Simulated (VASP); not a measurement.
# YIn3 (Pm-3m) in VASP: notebook

The runs below take YIn3 through relaxation of the atoms, relaxation of cell and atoms, with r2SCAN.

Program: VASP 6.6.1. These are calculated values, not measurements. Logs are shortened: lines on timing, memory, paths and dates and some standing lists are left out, and cuts for length are marked.

### Step 1. The cell of the first run

It takes space group Pm-3m (No. 221, cubic). The conventional cell has a = 4.525 Å, b = 4.525 Å, c = 4.525 Å, α = 90.00°, β = 90.00°, γ = 90.00°. Y (site symmetry m-3m) has 12 In at 3.20 Å within 4.2 Å. Within 4.2 Å of In (site symmetry 4/mmm) lie 4 Y at 3.20 Å and 8 In at 3.20 Å.

### Step 2. Relaxation of the atoms, r2SCAN

Contents of POSCAR:

```
YIn3
1.0
    4.5254872000      0.0000000000      0.0000000000
    0.0000000000      4.5254872000      0.0000000000
    0.0000000000      0.0000000000      4.5254872000
Y In
1 3
Direct
    0.0000000000      0.0000000000      0.0000000000
    0.0000000000      0.5000000000      0.5000000000
    0.5000000000      0.0000000000      0.5000000000
    0.5000000000      0.5000000000      0.0000000000
```

Contents of INCAR.step1:

```
SYSTEM = YIn3
  PREC = Accurate
  ENCUT = 520
  ISMEAR = -1
  SIGMA = 0.1
  LREAL = .False.
  LASPH = .True.
  NELM = 60
  GGA = PE
  ALGO = Normal
  EDIFF = 1E-4
  LWAVE = .True.
  LCHARG = .False.
```

Contents of INCAR.step2:

```
SYSTEM = YIn3
  PREC = Accurate
  ENCUT = 520
  EDIFF = 1E-6
  ISMEAR = -1
  SIGMA = 0.1
  LREAL = .False.
  LASPH = .True.
  NELM = 60
  ALGO = Normal
  ISIF = 2
  LWAVE = .False.
  LCHARG = .False.
  METAGGA = R2SCAN
  LMIXTAU = .True.
  IBRION = 2
  NSW = 50
  EDIFFG = -0.01
  ISTART = 1
```

Contents of KPOINTS:

```
Automatic mesh
0
Gamma
  7 7 7
  0 0 0
```

Potentials or basis: VASP PAW PBE potentials, release 64 (Y_sv, In_d).

Command:

```bash
$ cat potpaw_PBE.64/Y_sv/POTCAR potpaw_PBE.64/In_d/POTCAR > POTCAR
$ cp INCAR.step1 INCAR
$ mpirun -np 1 vasp_std > vasp.out
$ cp INCAR.step2 INCAR
$ mpirun -np 1 vasp_std > vasp.out
```

OUTCAR:

```text
SYSTEM = YIn3
   PREC = Accurate
   ENCUT = 520
   EDIFF = 1E-6
   ISMEAR = -1
   LREAL = .False.
   LASPH = .True.
   NELM = 60
   ISIF = 2
   METAGGA = R2SCAN
   IBRION = 2
   NSW = 50
   EDIFFG = -0.01
   ISTART = 1

 ion  position               nearest neighbor table
   1  0.000  0.000  0.000-   2 3.20   3 3.20   4 3.20   2 3.20   3 3.20   2 3.20   4 3.20   2 3.20
                             3 3.20   4 3.20   3 3.20   4 3.20
   2  0.000  0.500  0.500-   1 3.20   3 3.20   4 3.20   1 3.20   4 3.20   1 3.20   3 3.20   1 3.20
                             3 3.20   4 3.20   4 3.20   3 3.20
   3  0.500  0.000  0.500-   1 3.20   2 3.20   4 3.20   1 3.20   4 3.20   2 3.20   4 3.20   4 3.20
                             1 3.20   2 3.20   1 3.20   2 3.20
   4  0.500  0.500  0.000-   1 3.20   2 3.20   3 3.20   2 3.20   3 3.20   1 3.20   3 3.20   3 3.20
                             1 3.20   2 3.20   2 3.20   1 3.20

  LATTYP: Found a simple cubic cell.
 ALAT       =     4.5254872000

  Lattice vectors:

 A1 = (   4.5254872000,   0.0000000000,   0.0000000000)
 A2 = (   0.0000000000,   4.5254872000,   0.0000000000)
 A3 = (   0.0000000000,   0.0000000000,   4.5254872000)

Analysis of symmetry for initial positions (statically):
=====================================================================
 Subroutine PRICEL returns:
 Original cell was already a primitive cell.

 Routine SETGRP: Setting up the symmetry group for a
 simple cubic supercell.

 Subroutine GETGRP returns: Found 48 space group operations
 (whereof 48 operations were pure point group operations)
 out of a pool of 48 trial point group operations.

The static configuration has the point symmetry O_h .

Analysis of symmetry for dynamics (positions and initial velocities):
=====================================================================
 Subroutine PRICEL returns:
 Original cell was already a primitive cell.

 Routine SETGRP: Setting up the symmetry group for a
 simple cubic supercell.

 Subroutine GETGRP returns: Found 48 space group operations
 (whereof 48 operations were pure point group operations)
 out of a pool of 48 trial point group operations.

The dynamic configuration has the point symmetry O_h .

 Subroutine INISYM returns: Found 48 space group operations
 (whereof 48 operations are pure point group operations),
 and found     1 'primitive' translations

----------------------------------------------------------------------------------------

                                     Primitive cell

  volume of cell :      92.6821

  direct lattice vectors                    reciprocal lattice vectors
     4.525487200  0.000000000  0.000000000     0.220970684  0.000000000  0.000000000
     0.000000000  4.525487200  0.000000000     0.000000000  0.220970684  0.000000000
     0.000000000  0.000000000  4.525487200     0.000000000  0.000000000  0.220970684

  length of vectors
     4.525487200  4.525487200  4.525487200     0.220970684  0.220970684  0.220970684

  position of ions in fractional coordinates (direct lattice)
     0.000000000  0.000000000  0.000000000
     0.000000000  0.500000000  0.500000000
     0.500000000  0.000000000  0.500000000
     0.500000000  0.500000000  0.000000000

  ion indices of the primitive-cell ions
   primitive index   ion index
                 1           1
                 2           2
                 3           3
                 4           4

----------------------------------------------------------------------------------------

 KPOINTS: Automatic mesh

Automatic generation of k-mesh.
 Grid dimensions read from file:
 generate k-points for:    7    7    7

 Generating k-lattice:

  Cartesian coordinates                     Fractional coordinates (reciprocal lattice)
     0.031567241  0.000000000  0.000000000     0.142857143  0.000000000  0.000000000
     0.000000000  0.031567241  0.000000000     0.000000000  0.142857143  0.000000000
     0.000000000  0.000000000  0.031567241     0.000000000  0.000000000  0.142857143

  Length of vectors
     0.031567241  0.031567241  0.031567241

  Shift w.r.t. Gamma in fractional coordinates (k-lattice)
     0.000000000  0.000000000  0.000000000

 Subroutine IBZKPT returns following result:
 ===========================================

 Found     20 irreducible k-points:

 Following reciprocal coordinates:
            Coordinates               Weight
  0.000000  0.000000  0.000000      1.000000
  0.142857  0.000000  0.000000      6.000000
  0.285714  0.000000  0.000000      6.000000
  0.428571  0.000000  0.000000      6.000000
  0.142857  0.142857  0.000000     12.000000
  0.285714  0.142857  0.000000     24.000000
[... 12 lines left out ...]
  0.428571  0.428571  0.285714     24.000000
  0.428571  0.428571  0.428571      8.000000
   k-points           NKPTS =     20   k-points in BZ     NKDIM =     20   number of bands    NBANDS=     30
   number of dos      NEDOS =    301   number of ions     NIONS =      4
   total plane-waves  NPLWV =  46656
   dimension x,y,z NGX =    36 NGY =   36 NGZ =   36
   dimension x,y,z NGXF=    72 NGYF=   72 NGZF=   72
   ions per type =               1   3
   NGX,Y,Z   is equivalent  to a cutoff of  13.22, 13.22, 13.22 a.u.
   NGXF,Y,Z  is equivalent  to a cutoff of  26.45, 26.45, 26.45 a.u.
 SYSTEM =  YIn3
   PREC   = accura    normal or accurate (medium, high low for compatibility)
   ISTART =      1    job   : 0-new  1-cont  2-samecut
   ICHARG =      0    charge: 1-file 2-atom 10-const
   ISPIN  =      1    spin polarized calculation?
   LNONCOLLINEAR =      F non collinear calculations
   LSORBIT =      F    spin-orbit coupling
   LASPH  =      T    aspherical Exc in radial PAW
   ENCUT  =  520.0 eV  38.22 Ry    6.18 a.u.   8.41  8.41  8.41*2*pi/ulx,y,z
   NELM   =     60;   NELMIN=  2; NELMDL=  0     # of ELM steps
   EDIFF  = 0.1E-05   stopping-criterion for ELM
   LREAL  =      F    real-space projection
   EDIFFG = -.1E-01   stopping-criterion for IOM
   NSW    =     50    number of steps for IOM
   IBRION =      2    ionic relax: 0-MD 1-quasi-New 2-CG
   NFREE  =      1    steps in history (QN), initial steepest desc. (CG)
   ISIF   =      2    stress and relaxation
   ISYM   =      2    0-nonsym 1-usesym 2-fastsym
   POTIM  = 0.5000    time-step for ionic-motion
   TEBEG  =    0.0;   TEEND  =   0.0 temperature during run
   PSTRESS=    0.0 pullay stress
   NELECT =      50.0000    total number of electrons
   NUPDOWN=      -1.0000    fix difference up-down
   EMIN   =  10.00;   EMAX   =-10.00  energy-range for DOS
   EFERMI =   0.00;   METHOD = LEGACY
   ISMEAR =    -1;   SIGMA  =   0.10  broadening in eV -4-tet -1-fermi 0-gaus
   EFERMI_NEDOS =   21; number of points for ismear=-14 and -15
   IALGO  =     38    algorithm
   IMIX   =      4    mixing-type and parameters
     AMIX     =   0.40;   BMIX     =  1.00
     AMIX_MAG =   1.60;   BMIX_MAG =  1.00
  volume/ion in A,a.u.               =      23.17       156.36
  Fermi-wavevector in a.u.,A,eV,Ry     =   1.332701  2.518440 24.165209  1.776093
  Thomas-Fermi vector in A             =   2.461616
   LORBIT       =      0    0 simple, 1 ext, 2 COOP (PROOUT), +10 PAW based schemes
   METAGGA = R2SCAN    functional components
   LHFCALC =     F    Hartree Fock is set to
   AEXX    =    0.0000 exact exchange contribution
   IVDW    =     0    specifies the selected vdW correction
   LEPSILON=     F    determine dielectric tensor
   LRPA    =     F    only Hartree local field effects (RPA)
 conjugate gradient relaxation of ions
 non-spin polarized calculation
  energy-cutoff  :      520.00
  volume of cell :       92.68
 maximum number of plane-waves:      2517
 NGX is ok and might be reduce to    36
   NGX = 17   NGY = 17   NGZ = 17

 number of electron      50.0000041 magnetization

 Free energy of the ion-electron system (eV)
  ---------------------------------------------------
  ext. energy  EPLUGINS =         0.00000000
  ---------------------------------------------------
  free energy    TOTEN  =       -90.09682970 eV

  energy without entropy =      -90.03057583  energy(sigma->0) =      -90.06370277

 E-fermi :   8.0452     XC(G=0): -11.7512

 val. band max:        7.9627390263   @ k =   0.1429   0.1429   0.0000
 cond. band min:       8.0461820338   @ k =   0.4286   0.2857   0.0000
 fundamental gap:      0.0834430075
 Fermi energy:         8.0451770778

 k-point     1 :       0.0000    0.0000    0.0000
  band No.  band energies     occupation
      1     -36.1316      2.00000
      2     -15.5350      2.00000
      3     -15.5350      2.00000
      4     -15.5350      2.00000
      5      -7.4809      2.00000
      6      -7.4809      2.00000
[... 22 lines left out ...]
     29      11.3108      0.00000
     30      12.3332      0.00000

 k-point     2 :       0.1429    0.0000    0.0000
  band No.  band energies     occupation
      1     -36.1313      2.00000
      2     -15.5455      2.00000
      3     -15.5358      2.00000
      4     -15.5358      2.00000
      5      -7.4730      2.00000
      6      -7.4493      2.00000
[... 22 lines left out ...]
     29      10.4336      0.00000
     30      11.7489      0.00000

 k-point     3 :       0.2857    0.0000    0.0000
  band No.  band energies     occupation
      1     -36.1307      2.00000
      2     -15.5690      2.00000
      3     -15.5375      2.00000
      4     -15.5375      2.00000
      5      -7.4542      2.00000
      6      -7.3818      2.00000
[... 22 lines left out ...]
     29      10.3969      0.00000
     30      12.0624      0.00000

 k-point     4 :       0.4286    0.0000    0.0000
  band No.  band energies     occupation
      1     -36.1302      2.00000
      2     -15.5877      2.00000
      3     -15.5389      2.00000
      4     -15.5389      2.00000
      5      -7.4375      2.00000
      6      -7.3093      2.00000
[... 22 lines left out ...]
     29      10.4166      0.00000
     30      11.2401      0.00000

 k-point     5 :       0.1429    0.1429    0.0000
  band No.  band energies     occupation
      1     -36.1311      2.00000
      2     -15.5480      2.00000
      3     -15.5435      2.00000
      4     -15.5365      2.00000
      5      -7.4505      2.00000
      6      -7.4400      2.00000
[... 22 lines left out ...]
     29      11.3031      0.00000
     30      11.3216      0.00000
[... 394 lines left out ...]
     29      11.3607      0.00000
     30      12.0230      0.00000

 k-point    18 :       0.4286    0.2857    0.2857
  band No.  band energies     occupation
      1     -36.1289      2.00000
      2     -15.5752      2.00000
      3     -15.5633      2.00000
      4     -15.5569      2.00000
      5      -7.3546      2.00000
      6      -7.2857      2.00000
[... 22 lines left out ...]
     29      11.6102      0.00000
     30      11.7850      0.00000

 k-point    19 :       0.4286    0.4286    0.2857
  band No.  band energies     occupation
      1     -36.1285      2.00000
      2     -15.5721      2.00000
      3     -15.5704      2.00000
      4     -15.5580      2.00000
      5      -7.3338      2.00000
      6      -7.2893      2.00000
[... 22 lines left out ...]
     29      12.0163      0.00000
     30      12.4709      0.00000

 k-point    20 :       0.4286    0.4286    0.4286
  band No.  band energies     occupation
      1     -36.1282      2.00000
      2     -15.5687      2.00000
      3     -15.5667      2.00000
      4     -15.5667      2.00000
      5      -7.3417      2.00000
      6      -7.3213      2.00000
[... 22 lines left out ...]
     29      11.4437      0.00000
     30      12.7930      0.00000

------------------------ aborting loop because EDIFF is reached ----------------------------------------

  FORCE on cell =-STRESS in cart. coord.  units (eV):
  Direction    XX          YY          ZZ          XY          YZ          ZX
  --------------------------------------------------------------------------------------
  -------------------------------------------------------------------------------------
  Total        2.4380301      2.4380301      2.4380301      0.0000000     -0.0000000      0.0000000
  in kB       42.1457339     42.1457339     42.1457339      0.0000000     -0.0000000      0.0000000
  external PRESSURE =      42.1457339 kB  Pullay stress =       0.0000000 kB

 VOLUME and BASIS-vectors are now :
 -----------------------------------------------------------------------------
  energy-cutoff  :      520.00
  volume of cell :       92.68
      direct lattice vectors                 reciprocal lattice vectors
     4.525487200  0.000000000  0.000000000     0.220970684  0.000000000  0.000000000
     0.000000000  4.525487200  0.000000000     0.000000000  0.220970684  0.000000000
     0.000000000  0.000000000  4.525487200     0.000000000  0.000000000  0.220970684

 POSITION                                       TOTAL-FORCE (eV/Angst)
 -----------------------------------------------------------------------------------
      0.00000      0.00000      0.00000         0.000000      0.000000      0.000000
      0.00000      2.26274      2.26274         0.000000      0.000000      0.000000
      2.26274      0.00000      2.26274         0.000000      0.000000      0.000000
      2.26274      2.26274      0.00000         0.000000      0.000000      0.000000
 -----------------------------------------------------------------------------------
    total drift:                                0.000000      0.000000      0.000000

  FREE ENERGIE OF THE ION-ELECTRON SYSTEM (eV)
  ---------------------------------------------------
  free  energy   TOTEN  =       -90.0968297022 eV

  energy  without entropy=      -90.0305758296  energy(sigma->0) =      -90.06370277

 reached required accuracy - stopping structural energy minimisation
```

Run time: 3.2 min. Hardware: 1 thread of Intel Xeon Platinum 8488C (Sapphire Rapids), shared host; peak memory 0.24 GiB.

What came out:

```yaml
Free_energy: -90.0968 eV
Pressure_after_relaxing: 4.2 GPa
Band_gap_on_the_k_mesh: zero (bands 25 and 26 overlap by 2.91 eV)
```

Final structure:
```
Y In
1.0
     4.52549    0.00000    0.00000
     0.00000    4.52549    0.00000
     0.00000    0.00000    4.52549
Y In
1 3
Direct
  0.00000 0.00000 0.00000
  0.00000 0.50000 0.50000
  0.50000 0.00000 0.50000
  0.50000 0.50000 0.00000
```

Levels at points of the mesh, in eV from the Fermi level:
```csv
k point,band 21,band 22,band 23,band 24,band 25,band 26,band 27,band 28,band 29,band 30
"(0.00, 0.00, 0.00)",-2.91,-2.91,-1.90,-1.90,-1.90,2.32,2.32,2.32,3.27,4.29
```

Caveat: the relaxation stopped at its first step, so nothing moved; the PAW data sets were made with another functional, which shifts forces and pressure a little; spin-orbit coupling is left out, which moves the levels of the heavy elements.

### Step 3. Relaxation of cell and atoms, r2SCAN

This run uses another cell than the first one, of 24.33 Å³/atom.

Contents of POSCAR:

```
YIn3
1.0
    4.6000000000      0.0000000000      0.0000000000
    0.0000000000      4.6000000000      0.0000000000
    0.0000000000      0.0000000000      4.6000000000
Y In
1 3
Direct
    0.0000000000      0.0000000000      0.0000000000
    0.0000000000      0.5000000000      0.5000000000
    0.5000000000      0.0000000000      0.5000000000
    0.5000000000      0.5000000000      0.0000000000
```

Contents of INCAR.step1:

```
SYSTEM = YIn3
ALGO = Normal
EDIFF = 1E-4
ENCUT = 600
GGA = PE
ISMEAR = -1
LASPH = .True.
LCHARG = .False.
LREAL = .False.
LWAVE = .True.
NELM = 60
PREC = Accurate
SIGMA = 0.1
```

Contents of INCAR.step2:

```
SYSTEM = YIn3
ALGO = Normal
EDIFF = 1E-6
EDIFFG = -0.01
ENCUT = 600
IBRION = 2
ISIF = 3
ISMEAR = -1
ISTART = 1
LASPH = .True.
LCHARG = .False.
LMIXTAU = .True.
LREAL = .False.
LWAVE = .False.
METAGGA = R2SCAN
NELM = 60
NSW = 80
PREC = Accurate
SIGMA = 0.1
```

Contents of KPOINTS:

```
k-points
0
Gamma
  7 7 7
  0 0 0
```

Potentials or basis: VASP PAW PBE potentials, release 64 (Y_sv, In_d).

Command:

```bash
$ cat potpaw_PBE.64/Y_sv/POTCAR potpaw_PBE.64/In_d/POTCAR > POTCAR
$ cp INCAR.step1 INCAR
$ mpirun -np 1 vasp_std > vasp.out
$ cp INCAR.step2 INCAR
$ mpirun -np 1 vasp_std > vasp.out
```

Run time: 27 min. Hardware: 1 thread of Oxide Virtual Turin-like, shared host; peak memory 0.28 GiB.

The run converged. Its results:

| Quantity | Value |
| --- | --- |
| Free energy | -90.1767 eV |
| Relaxed volume | 24.67 Å³/atom |
| Relaxed cell | a = 4.621 Å, b = 4.621 Å, c = 4.621 Å, α = 90.00°, β = 90.00°, γ = 90.00° |
| Space group after relaxing (to 0.1 Å) | Pm-3m (No. 221) |
| Energy gained by relaxing | 0.9 meV/atom |
| Ionic steps | 3 |
| Pressure after relaxing | 0.0 GPa |
| Band gap on the k mesh | zero (bands 25 and 26 overlap by 2.76 eV) |

Step by step:
| step | energy change (eV) | largest force (eV/Å) | pressure (GPa) | volume (Å³) |
| --- | --- | --- | --- | --- |
| 1 | 0.0000 | 0.0000 | 0.87 | 97.34 |
| 2 | -0.0030 | 0.0000 | -0.28 | 99.21 |
| 3 | -0.0035 | 0.0000 | 0.00 | 98.68 |

Final structure:
```cif
data_structure
_symmetry_space_group_name_H-M 'P 1'
_symmetry_Int_Tables_number 1
_cell_length_a 4.6211
_cell_length_b 4.6211
_cell_length_c 4.6211
_cell_angle_alpha 90.000
_cell_angle_beta 90.000
_cell_angle_gamma 90.000
_cell_volume 98.68
loop_
_atom_site_label
_atom_site_type_symbol
_atom_site_fract_x
_atom_site_fract_y
_atom_site_fract_z
_atom_site_occupancy
Y1 Y 0.00000 0.00000 0.00000 1
In1 In 0.00000 0.50000 0.50000 1
In2 In 0.50000 0.00000 0.50000 1
In3 In 0.50000 0.50000 0.00000 1
```

Levels at points of the mesh, in eV from the Fermi level:
```tsv
k point	band 22	band 23	band 24	band 25	band 26	band 27	band 28	band 29
(0.00, 0.00, 0.00)	-2.89	-1.76	-1.76	-1.76	2.22	2.22	2.22	3.11
```

Caveat: the PAW data sets were made with another functional, which shifts forces and pressure a little; spin-orbit coupling is left out, which moves the levels of the heavy elements.

The gap in the log of VASP goes by the Fermi energy; the results here count the filled bands.